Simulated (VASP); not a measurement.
# LuPd (R3m) in VASP: notebook

LuPd is run at these levels: PBEsol; tasks: single point.

Everything below comes from runs of VASP 6.6.1. Logs are shortened: lines on timing, memory, paths and dates and some standing lists are left out, and cuts for length are marked.

## 1. The cell of the first run

The structure is trigonal, space group R3m (No. 160). The conventional cell has a = 4.822 Å, b = 4.822 Å, c = 5.906 Å, α = 90.00°, β = 90.00°, γ = 120.00°. Within 3.7 Å of Lu (site symmetry 3m) lie 8 Pd at 2.78 to 3.13 Å and 6 Lu at 3.41 Å. Within 3.7 Å of Pd (site symmetry 3m) lie 8 Lu at 2.78 to 3.13 Å and 6 Pd at 3.41 Å.

## 2. Single point, PBEsol (shortest bond scaled by 0.94)

INCAR

```
SYSTEM = LuPd
PREC = Accurate
ENCUT = 520
EDIFF = 1E-7
ISMEAR = -1
SIGMA = 0.05
LREAL = .False.
LASPH = .True.
NELM = 100
ALGO = Normal
ISIF = 2
LWAVE = .False.
LCHARG = .False.
GGA = PS
NBANDS = 24
```

KPOINTS

```
Automatic mesh
0
Gamma
  9 9 9
  0 0 0
```

POSCAR

```
LuPd
1.0
    3.4096272200      0.0000000000      0.0000000000
    0.0000000000      3.4096272200      0.0000000000
    0.0000000000      0.0000000000      3.4096272200
Lu Pd
1 1
Direct
   -0.0150000000     -0.0150000000     -0.0150000000
    0.5150000000      0.5150000000      0.5150000000
```

Potentials or basis: VASP PAW PBE potentials, release 64 (Lu, Pd).

Launch:

```
cat potpaw_PBE.64/Lu/POTCAR potpaw_PBE.64/Pd/POTCAR > POTCAR
mpirun -np 1 vasp_std > vasp.out
```

OUTCAR:

```text
SYSTEM = LuPd
   PREC = Accurate
   ENCUT = 520
   EDIFF = 1E-7
   ISMEAR = -1
   LREAL = .False.
   LASPH = .True.
   NELM = 100
   ISIF = 2
   GGA = PS

 ion  position               nearest neighbor table
   1  0.985  0.985  0.985-   2 2.78   2 2.90   2 2.90   2 2.90   2 3.02   2 3.02   2 3.02   2 3.13

   2  0.515  0.515  0.515-   1 2.78   1 2.90   1 2.90   1 2.90   1 3.02   1 3.02   1 3.02   1 3.13

  LATTYP: Found a simple cubic cell.
 ALAT       =     3.4096272200

  Lattice vectors:

 A1 = (   3.4096272200,   0.0000000000,   0.0000000000)
 A2 = (   0.0000000000,   3.4096272200,   0.0000000000)
 A3 = (   0.0000000000,   0.0000000000,   3.4096272200)

Analysis of symmetry for initial positions (statically):
=====================================================================
 Subroutine PRICEL returns:
 Original cell was already a primitive cell.

 Routine SETGRP: Setting up the symmetry group for a
 simple cubic supercell.

 Subroutine GETGRP returns: Found  6 space group operations
 (whereof  6 operations were pure point group operations)
 out of a pool of 48 trial point group operations.

The static configuration has the point symmetry C_3v.

Analysis of symmetry for dynamics (positions and initial velocities):
=====================================================================
 Subroutine PRICEL returns:
 Original cell was already a primitive cell.

 Routine SETGRP: Setting up the symmetry group for a
 simple cubic supercell.

 Subroutine GETGRP returns: Found  6 space group operations
 (whereof  6 operations were pure point group operations)
 out of a pool of 48 trial point group operations.

The dynamic configuration has the point symmetry C_3v.

 Subroutine INISYM returns: Found  6 space group operations
 (whereof  6 operations are pure point group operations),
 and found     1 'primitive' translations

----------------------------------------------------------------------------------------

                                     Primitive cell

  volume of cell :      39.6388

  direct lattice vectors                    reciprocal lattice vectors
     3.409627220  0.000000000  0.000000000     0.293287194  0.000000000  0.000000000
     0.000000000  3.409627220  0.000000000     0.000000000  0.293287194  0.000000000
     0.000000000  0.000000000  3.409627220     0.000000000  0.000000000  0.293287194

  length of vectors
     3.409627220  3.409627220  3.409627220     0.293287194  0.293287194  0.293287194

  position of ions in fractional coordinates (direct lattice)
     0.985000000  0.985000000  0.985000000
     0.515000000  0.515000000  0.515000000

  ion indices of the primitive-cell ions
   primitive index   ion index
                 1           1
                 2           2

----------------------------------------------------------------------------------------

 KPOINTS: Automatic mesh

Automatic generation of k-mesh.
 Grid dimensions read from file:
 generate k-points for:    9    9    9

 Generating k-lattice:

  Cartesian coordinates                     Fractional coordinates (reciprocal lattice)
     0.032587466  0.000000000  0.000000000     0.111111111  0.000000000  0.000000000
     0.000000000  0.032587466  0.000000000     0.000000000  0.111111111  0.000000000
     0.000000000  0.000000000  0.032587466     0.000000000  0.000000000  0.111111111

  Length of vectors
     0.032587466  0.032587466  0.032587466

  Shift w.r.t. Gamma in fractional coordinates (k-lattice)
     0.000000000  0.000000000  0.000000000

 Subroutine IBZKPT returns following result:
 ===========================================

 Found     85 irreducible k-points:

 Following reciprocal coordinates:
            Coordinates               Weight
  0.000000  0.000000  0.000000      1.000000
  0.111111  0.000000  0.000000      6.000000
  0.222222  0.000000  0.000000      6.000000
  0.333333  0.000000  0.000000      6.000000
  0.444444  0.000000  0.000000      6.000000
  0.111111  0.111111  0.000000      6.000000
[... 16 lines left out ...]
 -0.333333  0.444444  0.000000     12.000000
  0.444444  0.444444  0.000000      6.000000
 [... further k-points ...]
   k-points           NKPTS =     85   k-points in BZ     NKDIM =     85   number of bands    NBANDS=     24
   number of dos      NEDOS =    301   number of ions     NIONS =      2
   total plane-waves  NPLWV =  21952
   dimension x,y,z NGX =    28 NGY =   28 NGZ =   28
   dimension x,y,z NGXF=    56 NGYF=   56 NGZF=   56
   ions per type =               1   1
   NGX,Y,Z   is equivalent  to a cutoff of  13.65, 13.65, 13.65 a.u.
   NGXF,Y,Z  is equivalent  to a cutoff of  27.30, 27.30, 27.30 a.u.
 SYSTEM =  LuPd
   PREC   = accura    normal or accurate (medium, high low for compatibility)
   ISTART =      0    job   : 0-new  1-cont  2-samecut
   ICHARG =      2    charge: 1-file 2-atom 10-const
   ISPIN  =      1    spin polarized calculation?
   LNONCOLLINEAR =      F non collinear calculations
   LSORBIT =      F    spin-orbit coupling
   LASPH  =      T    aspherical Exc in radial PAW
   ENCUT  =  520.0 eV  38.22 Ry    6.18 a.u.   6.34  6.34  6.34*2*pi/ulx,y,z
   NELM   =    100;   NELMIN=  2; NELMDL= -5     # of ELM steps
   EDIFF  = 0.1E-06   stopping-criterion for ELM
   LREAL  =      F    real-space projection
   EDIFFG = 0.1E-05   stopping-criterion for IOM
   NSW    =      0    number of steps for IOM
   IBRION =     -1    ionic relax: 0-MD 1-quasi-New 2-CG
   NFREE  =      0    steps in history (QN), initial steepest desc. (CG)
   ISIF   =      2    stress and relaxation
   ISYM   =      2    0-nonsym 1-usesym 2-fastsym
   POTIM  = 0.5000    time-step for ionic-motion
   TEBEG  =    0.0;   TEEND  =   0.0 temperature during run
   PSTRESS=    0.0 pullay stress
   NELECT =      35.0000    total number of electrons
   NUPDOWN=      -1.0000    fix difference up-down
   EMIN   =  10.00;   EMAX   =-10.00  energy-range for DOS
   EFERMI =   0.00;   METHOD = LEGACY
   ISMEAR =    -1;   SIGMA  =   0.05  broadening in eV -4-tet -1-fermi 0-gaus
   EFERMI_NEDOS =   21; number of points for ismear=-14 and -15
   IALGO  =     38    algorithm
   IMIX   =      4    mixing-type and parameters
     AMIX     =   0.40;   BMIX     =  1.00
     AMIX_MAG =   1.60;   BMIX_MAG =  1.00
  volume/ion in A,a.u.               =      19.82       133.75
  Fermi-wavevector in a.u.,A,eV,Ry     =   1.570570  2.967947 33.561354  2.466690
  Thomas-Fermi vector in A             =   2.672284
   LORBIT       =      0    0 simple, 1 ext, 2 COOP (PROOUT), +10 PAW based schemes
   GGA     = PS    functional components
   LHFCALC =     F    Hartree Fock is set to
   AEXX    =    0.0000 exact exchange contribution
   IVDW    =     0    specifies the selected vdW correction
   LEPSILON=     F    determine dielectric tensor
   LRPA    =     F    only Hartree local field effects (RPA)
 non-spin polarized calculation
  energy-cutoff  :      520.00
  volume of cell :       39.64
 maximum number of plane-waves:      1085
 NGX is ok and might be reduce to    28
   NGX = 13   NGY = 13   NGZ = 13

 number of electron      35.0000007 magnetization

 Free energy of the ion-electron system (eV)
  ---------------------------------------------------
  ext. energy  EPLUGINS =         0.00000000
  ---------------------------------------------------
  free energy    TOTEN  =       -12.68078848 eV

  energy without entropy =      -12.67566971  energy(sigma->0) =      -12.67822909

 E-fermi :   5.6636     XC(G=0): -12.2466

 val. band max:        5.5224767058   @ k =   0.4444   0.3333   0.0000
 cond. band min:       5.6728191507   @ k =  -0.4444   0.4444   0.2222
 fundamental gap:      0.1503424449
 Fermi energy:         5.6636172327

 k-point     1 :       0.0000    0.0000    0.0000
  band No.  band energies     occupation
      1     -50.4956      2.00000
      2     -21.0522      2.00000
      3     -21.0469      2.00000
      4     -21.0469      2.00000
      5      -1.4298      2.00000
      6       0.7855      2.00000
[... 16 lines left out ...]
     23      13.0538      0.00000
     24      13.0972      0.00000

 k-point     2 :       0.1111    0.0000    0.0000
  band No.  band energies     occupation
      1     -50.4941      2.00000
      2     -21.0885      2.00000
      3     -21.0478      2.00000
      4     -21.0443      2.00000
      5      -1.2008      2.00000
      6       0.7456      2.00000
[... 16 lines left out ...]
     23      12.3646      0.00000
     24      14.1704      0.00000

 k-point     3 :       0.2222    0.0000    0.0000
  band No.  band energies     occupation
      1     -50.4904      2.00000
      2     -21.1873      2.00000
      3     -21.0416      2.00000
      4     -21.0377      2.00000
      5      -0.5492      2.00000
      6       0.6875      2.00000
[... 16 lines left out ...]
     23      11.4610      0.00000
     24      15.8654      0.00000

 k-point     4 :       0.3333    0.0000    0.0000
  band No.  band energies     occupation
      1     -50.4861      2.00000
      2     -21.2974      2.00000
      3     -21.0344      2.00000
      4     -21.0301      2.00000
      5       0.4077      2.00000
      6       0.6486      2.00000
[... 16 lines left out ...]
     23      11.5971      0.00000
     24      17.5470      0.00000

 k-point     5 :       0.4444    0.0000    0.0000
  band No.  band energies     occupation
      1     -50.4833      2.00000
      2     -21.3678      2.00000
      3     -21.0296      2.00000
      4     -21.0252      2.00000
      5       0.6303      2.00000
      6       0.7514      2.00000
[... 451 lines left out ...]
 k-point    22 :       0.4444    0.3333    0.0000
  band No.  band energies     occupation
      1     -50.4747      2.00000
      2     -21.3291      2.00000
      3     -21.2529      2.00000
      4     -21.0041      2.00000
      5       0.7040      2.00000
      6       0.7453      2.00000
[... 16 lines left out ...]
     23      12.5516      0.00000
     24      14.5447      0.00000

 k-point    23 :      -0.3333    0.4444    0.0000
  band No.  band energies     occupation
      1     -50.4747      2.00000
      2     -21.3289      2.00000
      3     -21.2531      2.00000
      4     -21.0041      2.00000
      5       0.7136      2.00000
      6       0.7360      2.00000
[... 16 lines left out ...]
     23      12.5477      0.00000
     24      14.5231      0.00000

 k-point    24 :       0.4444    0.4444    0.0000
  band No.  band energies     occupation
      1     -50.4722      2.00000
      2     -21.3202      2.00000
      3     -21.3146      2.00000
      4     -20.9973      2.00000
      5       0.7267      2.00000
      6       0.7716      2.00000
[... 16 lines left out ...]
     23      12.5706      0.00000
     24      14.2030      0.00000

 [... further k-points ...]

------------------------ aborting loop because EDIFF is reached ----------------------------------------

  FORCE on cell =-STRESS in cart. coord.  units (eV):
  Direction    XX          YY          ZZ          XY          YZ          ZX
  --------------------------------------------------------------------------------------
  -------------------------------------------------------------------------------------
  Total       -0.1921729     -0.1921729     -0.1921729      0.1155503      0.1155503      0.1155503
  in kB       -7.7675149     -7.7675149     -7.7675149      4.6704749      4.6704749      4.6704749
  external PRESSURE =      -7.7675149 kB  Pullay stress =       0.0000000 kB

 VOLUME and BASIS-vectors are now :
 -----------------------------------------------------------------------------
  energy-cutoff  :      520.00
  volume of cell :       39.64
      direct lattice vectors                 reciprocal lattice vectors
     3.409627220  0.000000000  0.000000000     0.293287194  0.000000000  0.000000000
     0.000000000  3.409627220  0.000000000     0.000000000  0.293287194  0.000000000
     0.000000000  0.000000000  3.409627220     0.000000000  0.000000000  0.293287194

 POSITION                                       TOTAL-FORCE (eV/Angst)
 -----------------------------------------------------------------------------------
      3.35848      3.35848      3.35848         0.332352      0.332352      0.332352
      1.75596      1.75596      1.75596        -0.332352     -0.332352     -0.332352
 -----------------------------------------------------------------------------------
    total drift:                               -0.000219     -0.000219     -0.000212

  FREE ENERGIE OF THE ION-ELECTRON SYSTEM (eV)
  ---------------------------------------------------
  free  energy   TOTEN  =       -12.6807884775 eV

  energy  without entropy=      -12.6756697088  energy(sigma->0) =      -12.67822909
```

Run time: 2.8 min. Hardware: 1 thread of Intel Xeon 8259CL, shared host; peak memory 0.23 GiB.

What came out:

| Item | Value |
| --- | --- |
| Free energy | -12.6808 eV |
| Pressure | -0.8 GPa |
| Largest force | 0.576 eV/Å |
| Band gap on the k mesh | zero (an odd number of electrons rules out a gap without spin polarisation) |

Forces on the atoms (eV/Å):
```
Lu   0.332  0.332  0.332
Pd  -0.332 -0.332 -0.332
```

Stress tensor (GPa, compression positive):
```
-0.78  0.47  0.47
 0.47 -0.78  0.47
 0.47  0.47 -0.78
```

Levels at points of the mesh, in eV from the Fermi level:
| k point | band 15 | band 16 | band 17 | band 18 | band 19 | band 20 |
| --- | --- | --- | --- | --- | --- | --- |
| (0.00, 0.00, 0.00) | -2.88 | -2.82 | -2.82 | 1.68 | 1.68 | 5.86 |

Caveat: the cell differs from its parent crystal (shortest bond scaled by 0.94); the PAW data sets were made with another functional, which shifts forces and pressure a little; spin-orbit coupling is left out, which moves the levels of the heavy elements.

[end of part 1 of 2]

The gap in the log of VASP goes by the Fermi energy; the results here count the filled bands.